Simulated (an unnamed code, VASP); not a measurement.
# Cross-check of SrNbO3 between VASP and the unnamed code

Aim: how closely do two programs agree when they are given the same cell, functional and k mesh? The cell comes out of the VASP series on this material, whose earlier steps may have relaxed, scaled or displaced it; both programs get it as it stands.

Calculated with the unnamed code; plane waves, with VASP 6.6.1 beside it; relaxation of cell and atoms at r2SCAN with rVV10.

**1. Starting point**

The structure is cubic, space group Pm-3m (No. 221). Conventional cell: a = 4.029 Å, b = 4.029 Å, c = 4.029 Å, α = 90.00°, β = 90.00°, γ = 90.00°. Nearest to Nb lie 6 O at 2.01 Å. Nearest to Sr lie 12 O at 2.85 Å. Nearest to O lie 2 Nb at 2.01 Å and 4 Sr at 2.85 Å. Farther neighbours and most contacts between anions are not listed.

Coordinates:

```xyz
5
Lattice="4.0287 0.0000 0.0000 0.0000 4.0287 0.0000 0.0000 0.0000 4.0287" Properties=species:S:1:pos:R:3 pbc="T T T"
Nb    0.0000    0.0000    0.0000
Sr    2.0144    2.0144    2.0144
O     2.0144    0.0000    0.0000
O     0.0000    0.0000    2.0144
O     0.0000    2.0144    0.0000
```

**2. VASP: relaxation of cell and atoms, r2SCAN with rVV10**

The relaxed volume is the usual yardstick between codes: its relative difference is about their pressure difference at one cell divided by the bulk modulus.

Lines of VASP's logs that name or quote its potential files are left out.

Contents of INCAR:

```
SYSTEM = SrNbO3
PREC = Accurate
ENCUT = 520
EDIFF = 1E-06
NELM = 100
ISMEAR = 1
SIGMA = 0.15
LREAL = .FALSE.
ALGO = Normal
METAGGA = R2SCAN
LUSE_VDW = .TRUE.
IVDW_NL = 2
BPARAM = 11.95
CPARAM = 0.0093
LASPH = .TRUE.
NBANDS = 26
LORBIT = 11
LWAVE = .FALSE.
LCHARG = .FALSE.
KPAR = 8
IBRION = 2
NSW = 50
ISIF = 3
EDIFFG = -0.006
```

Contents of POSCAR:

```
SrNbO3
1.0
    4.0287358964      0.0000000000      0.0000000000
    0.0000000000      4.0287358964      0.0000000000
    0.0000000000      0.0000000000      4.0287358964
Nb Sr O
1 1 3
Direct
    0.0000000000      0.0000000000      0.0000000000
    0.5000000000      0.5000000000      0.5000000000
    0.5000000000      0.0000000000      0.0000000000
    0.0000000000      0.0000000000      0.5000000000
    0.0000000000      0.5000000000      0.0000000000
```

Contents of KPOINTS:

```
Automatic mesh
0
Gamma
8 8 8
0 0 0
```

PAW data sets: Nb_sv, Sr_sv and O (PBE family, release 64).

Started as:

```bash
$ mpirun -np 8 vasp_std
```

Numbers of over 12 decimals in the logs are rounded to 6 here.

The program printed:

```text
[banner, memory and clock lines left out]
running    8 mpi-ranks, on    1 nodes
 distrk:  each k-point on    1 cores,    8 groups
 distr:  one band on    1 cores,    1 groups

 POSCAR found type information on POSCAR NbSrO
 POSCAR found :  3 types and       5 ions
|                                                                             |
|           W    W    AA    RRRRR   N    N  II  N    N   GGGG   !!!           |
|           W    W   A  A   R    R  NN   N  II  NN   N  G    G  !!!           |
|           W    W  A    A  R    R  N N  N  II  N N  N  G       !!!           |
|           W WW W  AAAAAA  RRRRR   N  N N  II  N  N N  G  GGG   !            |
|           WW  WW  A    A  R   R   N   NN  II  N   NN  G    G                |
|           W    W  A    A  R    R  N    N  II  N    N   GGGG   !!!           |
|                                                                             |
|     For optimal performance we recommend to set                             |
|       NCORE = 2 up to number-of-cores-per-socket                            |
|     NCORE specifies how many cores store one orbital (NPAR=cpu/NCORE).      |
|     This setting can greatly improve the performance of VASP for DFT.       |
|     The default, NCORE=1 might be grossly inefficient on modern             |
|     multi-core architectures or massively parallel machines. Do your        |
|     Unfortunately you need to use the default for GW and RPA                |
|     calculations (for HF NCORE is supported but not extensively tested      |
|     yet).                                                                   |
|                                                                             |

|                                                                             |
|               ----> ADVICE to this user running VASP <----                  |
|                                                                             |
|     You have switched on vdW-DFT.                                           |
|     This routine was written and supplied by Jiri Klimes. We recommend      |
|     that you carefully read and cite the following publications:            |
|       J. Klimes, D.R. Bowler, A. Michelides                                 |
|          J. Phys.: Cond Matt. 22 022201 (2010)                              |
|       J. Klimes, D.R. Bowler, A. Michelides                                 |
|          Phys. Rev. B. 83, 195131 (2011)                                    |
|     and references therein.                                                 |
|                                                                             |

|                                                                             |
|               ----> ADVICE to this user running VASP <----                  |
|                                                                             |
|     You enforced a specific xc type in the INCAR file but a different       |
|     [... a line on the potential file left out ...]
|     I HOPE YOU KNOW WHAT YOU ARE DOING!                                     |
|                                                                             |

 LDA part: xc-table for (None), standard interpolation
 POSCAR, INCAR and KPOINTS ok, starting setup
 FFT: planning ... GRIDC
 FFT: planning ... GRID_SOFT
 FFT: planning ... GRID
 WAVECAR not read
 entering main loop
       N       E                     dE             d eps       ncg     rms          rms(c)
Total rVV10 correction in eV:      0.8506216    41.1371671
Total rVV10 correction in eV:      0.8506216    41.1371671
Total rVV10 correction in eV:      0.8506216    41.1371671
Total rVV10 correction in eV:      0.8506216    41.1371671
Total rVV10 correction in eV:      0.8506216    41.1371671
Total rVV10 correction in eV:      0.8506216    41.1371671
Total rVV10 correction in eV:      0.8506216    41.1371671
Total rVV10 correction in eV:      0.8506216    41.1371671
DAV:   1     0.325372868265E+03    0.32537E+03   -0.23221E+04  1820   0.160E+03
DAV:   2    -0.669346081194E+02   -0.39231E+03   -0.38545E+03  2300   0.499E+02
DAV:   3    -0.934662719285E+02   -0.26532E+02   -0.26289E+02  3040   0.115E+02
DAV:   4    -0.945936180836E+02   -0.11273E+01   -0.11167E+01  2974   0.190E+01
DAV:   5    -0.946300611921E+02   -0.36443E-01   -0.25866E-01  2758   0.237E+00    0.199E+01
Total rVV10 correction in eV:      0.9037402    41.1371644
Total rVV10 correction in eV:      0.9037402    41.1371644
[...]
Total rVV10 correction in eV:      0.9461427    41.1371648
Total rVV10 correction in eV:      0.9461427    41.1371648
Total rVV10 correction in eV:      0.9461427    41.1371648
Total rVV10 correction in eV:      0.9461427    41.1371648
   1 F= -.72498339E+02 E0= -.72497843E+02  d E =-.724983E+02
 curvature:   0.00 expect dE= 0.000E+00 dE for cont linesearch  0.000E+00
 trial: gam= 0.00000 g(F)=  0.000E+00 g(S)=  0.402E-04 ort = 0.000E+00 (trialstep = 0.100E+01)
 search vector abs. value=  0.402E-04
 bond charge predicted
       N       E                     dE             d eps       ncg     rms          rms(c)
Total rVV10 correction in eV:      0.9460736    41.1371648
Total rVV10 correction in eV:      0.9460736    41.1371648
Total rVV10 correction in eV:      0.9460736    41.1371648
Total rVV10 correction in eV:      0.9460736    41.1371648
[...]
DAV:   5    -0.724983274724E+02    0.16353E-06   -0.15583E-06  1744   0.941E-03
Total rVV10 correction in eV:      0.9467105    41.1371648
Total rVV10 correction in eV:      0.9467105    41.1371648
Total rVV10 correction in eV:      0.9467105    41.1371648
Total rVV10 correction in eV:      0.9467105    41.1371648
Total rVV10 correction in eV:      0.9467105    41.1371648
Total rVV10 correction in eV:      0.9467105    41.1371648
Total rVV10 correction in eV:      0.9467105    41.1371648
Total rVV10 correction in eV:      0.9467105    41.1371648
Total rVV10 correction in eV:      0.9467046    41.1371648
Total rVV10 correction in eV:      0.9467046    41.1371648
Total rVV10 correction in eV:      0.9467046    41.1371648
Total rVV10 correction in eV:      0.9467046    41.1371648
Total rVV10 correction in eV:      0.9467046    41.1371648
Total rVV10 correction in eV:      0.9467046    41.1371648
Total rVV10 correction in eV:      0.9467046    41.1371648
Total rVV10 correction in eV:      0.9467046    41.1371648
   2 F= -.72498327E+02 E0= -.72497830E+02  d E =0.110976E-04
 trial-energy change:    0.000011  1 .order    0.000000   -0.000040    0.000040
 step:   0.3199(harm=  0.4999)  dis= 0.00000  next Energy=   -72.498345 (dE=-0.607E-05)
 bond charge predicted
       N       E                     dE             d eps       ncg     rms          rms(c)
Total rVV10 correction in eV:      0.9467516    41.1371648
Total rVV10 correction in eV:      0.9467516    41.1371648
Total rVV10 correction in eV:      0.9467516    41.1371648
Total rVV10 correction in eV:      0.9467516    41.1371648
Total rVV10 correction in eV:      0.9467516    41.1371648
Total rVV10 correction in eV:      0.9467516    41.1371648
Total rVV10 correction in eV:      0.9467516    41.1371648
Total rVV10 correction in eV:      0.9467516    41.1371648
DAV:   1    -0.724984691829E+02   -0.14155E-03   -0.44142E-03  2148   0.630E-01    0.937E-02
Total rVV10 correction in eV:      0.9464429    41.1371648
Total rVV10 correction in eV:      0.9464429    41.1371648
Total rVV10 correction in eV:      0.9464429    41.1371648
Total rVV10 correction in eV:      0.9464429    41.1371648
Total rVV10 correction in eV:      0.9464429    41.1371648
Total rVV10 correction in eV:      0.9464429    41.1371648
Total rVV10 correction in eV:      0.9464429    41.1371648
Total rVV10 correction in eV:      0.9464429    41.1371648
DAV:   2    -0.724983683741E+02    0.10081E-03   -0.43848E-04  2472   0.159E-01    0.358E-02
Total rVV10 correction in eV:      0.9463492    41.1371648
Total rVV10 correction in eV:      0.9463492    41.1371648
Total rVV10 correction in eV:      0.9463492    41.1371648
Total rVV10 correction in eV:      0.9463492    41.1371648
Total rVV10 correction in eV:      0.9463492    41.1371648
Total rVV10 correction in eV:      0.9463492    41.1371648
Total rVV10 correction in eV:      0.9463492    41.1371648
Total rVV10 correction in eV:      0.9463492    41.1371648
DAV:   3    -0.724983405434E+02    0.27831E-04   -0.61766E-05  2972   0.733E-02    0.110E-02
Total rVV10 correction in eV:      0.9463211    41.1371648
Total rVV10 correction in eV:      0.9463211    41.1371648
Total rVV10 correction in eV:      0.9463211    41.1371648
Total rVV10 correction in eV:      0.9463211    41.1371648
Total rVV10 correction in eV:      0.9463211    41.1371648
Total rVV10 correction in eV:      0.9463211    41.1371648
Total rVV10 correction in eV:      0.9463211    41.1371648
Total rVV10 correction in eV:      0.9463211    41.1371648
DAV:   4    -0.724983403659E+02    0.17756E-06   -0.18610E-05  3120   0.222E-02    0.779E-03
Total rVV10 correction in eV:      0.9463275    41.1371648
Total rVV10 correction in eV:      0.9463275    41.1371648
Total rVV10 correction in eV:      0.9463275    41.1371648
Total rVV10 correction in eV:      0.9463275    41.1371648
Total rVV10 correction in eV:      0.9463275    41.1371648
Total rVV10 correction in eV:      0.9463275    41.1371648
Total rVV10 correction in eV:      0.9463275    41.1371648
Total rVV10 correction in eV:      0.9463275    41.1371648
DAV:   5    -0.724983419609E+02   -0.15950E-05   -0.68436E-07  1270   0.684E-03    0.401E-03
Total rVV10 correction in eV:      0.9463237    41.1371648
Total rVV10 correction in eV:      0.9463237    41.1371648
Total rVV10 correction in eV:      0.9463237    41.1371648
Total rVV10 correction in eV:      0.9463237    41.1371648
Total rVV10 correction in eV:      0.9463237    41.1371648
Total rVV10 correction in eV:      0.9463237    41.1371648
Total rVV10 correction in eV:      0.9463237    41.1371648
Total rVV10 correction in eV:      0.9463237    41.1371648
DAV:   6    -0.724983436512E+02   -0.16903E-05   -0.16494E-06  1786   0.798E-03    0.270E-03
Total rVV10 correction in eV:      0.9463239    41.1371648
Total rVV10 correction in eV:      0.9463239    41.1371648
Total rVV10 correction in eV:      0.9463239    41.1371648
Total rVV10 correction in eV:      0.9463239    41.1371648
Total rVV10 correction in eV:      0.9463239    41.1371648
Total rVV10 correction in eV:      0.9463239    41.1371648
Total rVV10 correction in eV:      0.9463239    41.1371648
Total rVV10 correction in eV:      0.9463239    41.1371648
DAV:   7    -0.724983438816E+02   -0.23039E-06   -0.26869E-07  1034   0.407E-03
Total rVV10 correction in eV:      0.9463220    41.1371648
Total rVV10 correction in eV:      0.9463220    41.1371648
Total rVV10 correction in eV:      0.9463220    41.1371648
Total rVV10 correction in eV:      0.9463220    41.1371648
Total rVV10 correction in eV:      0.9463220    41.1371648
Total rVV10 correction in eV:      0.9463220    41.1371648
Total rVV10 correction in eV:      0.9463220    41.1371648
Total rVV10 correction in eV:      0.9463220    41.1371648
Total rVV10 correction in eV:      0.9463224    41.1371648
Total rVV10 correction in eV:      0.9463224    41.1371648
Total rVV10 correction in eV:      0.9463224    41.1371648
Total rVV10 correction in eV:      0.9463224    41.1371648
Total rVV10 correction in eV:      0.9463224    41.1371648
Total rVV10 correction in eV:      0.9463224    41.1371648
Total rVV10 correction in eV:      0.9463224    41.1371648
Total rVV10 correction in eV:      0.9463224    41.1371648
   3 F= -.72498344E+02 E0= -.72497848E+02  d E =-.531160E-05
 curvature:  -0.22 expect dE=-0.692E-07 dE for cont linesearch -0.692E-07
 trial: gam=-0.08100 g(F)=  0.528E-68 g(S)=  0.318E-06 ort = 0.358E-05 (trialstep = 0.864E+00)
 search vector abs. value=  0.261E-08
 reached required accuracy - stopping structural energy minimisation
```

OUTCAR, selected parts (step 2):

```text
ion  position               nearest neighbor table
   1  0.000  0.000  0.000-   3 2.01   4 2.01   5 2.01   4 2.01   5 2.01   3 2.01   2 3.49   2 3.49
                             2 3.49   2 3.49   2 3.49   2 3.49   2 3.49   2 3.49
   2  0.500  0.500  0.500-   3 2.85   4 2.85   5 2.85   3 2.85   5 2.85   3 2.85   4 2.85   3 2.85
                             4 2.85   5 2.85   5 2.85   4 2.85   1 3.49   1 3.49   1 3.49   1 3.49
   3  0.500  0.000  0.000-   1 2.01   1 2.01   2 2.85   2 2.85   2 2.85   2 2.85
   4  0.000  0.000  0.500-   1 2.01   1 2.01   2 2.85   2 2.85   2 2.85   2 2.85
   5  0.000  0.500  0.000-   1 2.01   1 2.01   2 2.85   2 2.85   2 2.85   2 2.85

  LATTYP: Found a simple cubic cell.
 ALAT       =     4.0287358964

 Subroutine GETGRP returns: Found 48 space group operations
 (whereof 48 operations were pure point group operations)

The static configuration has the point symmetry O_h .

 Found     35 irreducible k-points:

   k-points           NKPTS =     35   k-points in BZ     NKDIM =     35   number of bands    NBANDS=     26

   dimension x,y,z NGX =    30 NGY =   30 NGZ =   30
   dimension x,y,z NGXF=    60 NGYF=   60 NGZF=   60

   ENCUT  =  520.0 eV  38.22 Ry    6.18 a.u.   7.49  7.49  7.49*2*pi/ulx,y,z

   NELECT =      41.0000    total number of electrons

 k-points in reciprocal lattice and weights: Automatic mesh
   0.00000000  0.00000000  0.00000000       0.002
   0.12500000  0.00000000  0.00000000       0.012
   0.25000000  0.00000000  0.00000000       0.012
   0.37500000  0.00000000  0.00000000       0.012
   0.50000000  0.00000000  0.00000000       0.006
   0.12500000  0.12500000  0.00000000       0.023
   0.25000000  0.12500000  0.00000000       0.047
   0.37500000  0.12500000  0.00000000       0.047
   0.50000000  0.12500000  0.00000000       0.023
[...]
0.50000000  0.50000000  0.37500000       0.012
   0.50000000  0.50000000  0.50000000       0.002

 average (electrostatic) potential at core
       1 -88.0067       2 -39.2396       3 -72.9260       4 -72.9260       5 -72.9260

 E-fermi :   8.1259

 k-point     1 :       0.0000    0.0000    0.0000
  band No.  band energies     occupation
    ...
     19       3.4442      2.00000
     20       3.4442      2.00000
     21       6.7354      2.00000
     22       6.7354      2.00000
     23       6.7354      2.00000
     24       9.7170     -0.00000
     25       9.7170     -0.00000
     26      10.0005     -0.00000

 k-point     2 :       0.1250    0.0000    0.0000
  band No.  band energies     occupation
    ...
     19       3.3808      2.00000
     20       3.3808      2.00000
     21       6.7741      2.00000
     22       7.1471      2.00000
     23       7.1471      2.00000
     24       9.9474     -0.00000
     25       9.9660     -0.00000
     26      10.3390     -0.00000

 k-point     3 :       0.2500    0.0000    0.0000
  band No.  band energies     occupation
    ...
     19       3.2960      2.00000
     20       3.2960      2.00000
     21       6.8720      2.00000
     22       8.0665      1.61620
     23       8.0665      1.61620
     24      10.5346     -0.00000
     25      10.5670     -0.00000
     26      11.0892     -0.00000

  Total        0.0033141      0.0033141      0.0033141      0.0000000      0.0000000     -0.0000000
  in kB        0.0811737      0.0811737      0.0811737      0.0000000      0.0000000     -0.0000000
  external PRESSURE =       0.0811737 kB  Pullay stress =       0.0000000 kB

  energy-cutoff  :      520.00
  volume of cell :       65.41
      direct lattice vectors                 reciprocal lattice vectors
     4.029199494  0.000000000 -0.000000000     0.248188257  0.000000000  0.000000000
     0.000000000  4.029199494  0.000000000    -0.000000000  0.248188257 -0.000000000
    -0.000000000  0.000000000  4.029199494     0.000000000  0.000000000  0.248188257

 POSITION                                       TOTAL-FORCE (eV/Angst)
 -----------------------------------------------------------------------------------
      0.00000      0.00000      0.00000        -0.000000      0.000000      0.000000
      2.01460      2.01460      2.01460        -0.000000      0.000000      0.000000
      2.01460      0.00000     -0.00000         0.000000     -0.000000      0.000000
     -0.00000      0.00000      2.01460        -0.000000      0.000000      0.000000
      0.00000      2.01460      0.00000         0.000000     -0.000000      0.000000
 -----------------------------------------------------------------------------------
    total drift:                                0.000000     -0.000000      0.000000

  FREE ENERGIE OF THE ION-ELECTRON SYSTEM (eV)
  ---------------------------------------------------
  free  energy   TOTEN  =       -72.4983438816 eV

  energy  without entropy=      -72.4968562057  energy(sigma->0) =      -72.49784799

 reached required accuracy - stopping structural energy minimisation

 total charge
# of ion       s       p       d       tot
------------------------------------------
    1        2.182   6.114   2.198  10.494
    2        1.993   5.865   0.171   8.029
    3        1.566   3.519   0.000   5.085
    4        1.566   3.519   0.000   5.085
    5        1.566   3.519   0.000   5.085
--------------------------------------------------
tot          8.872  22.535   2.369  33.776

[... 3 further parts left out ...]
```

(Part 1 of 2 ends here.)

[Lines on the potential files, build, host, timing and source positions are cut from VASP's logs without a mark.]

[Logs are printed without paths, hosts, clocks, repeated set-up lines and the standing remarks that a program may print on its own settings, such as how far it seeks lower states.]

[Hosts, paths, dates, database ids (printed as entryN), source tags and the programs' standing remarks are cut or masked in the printed files.]
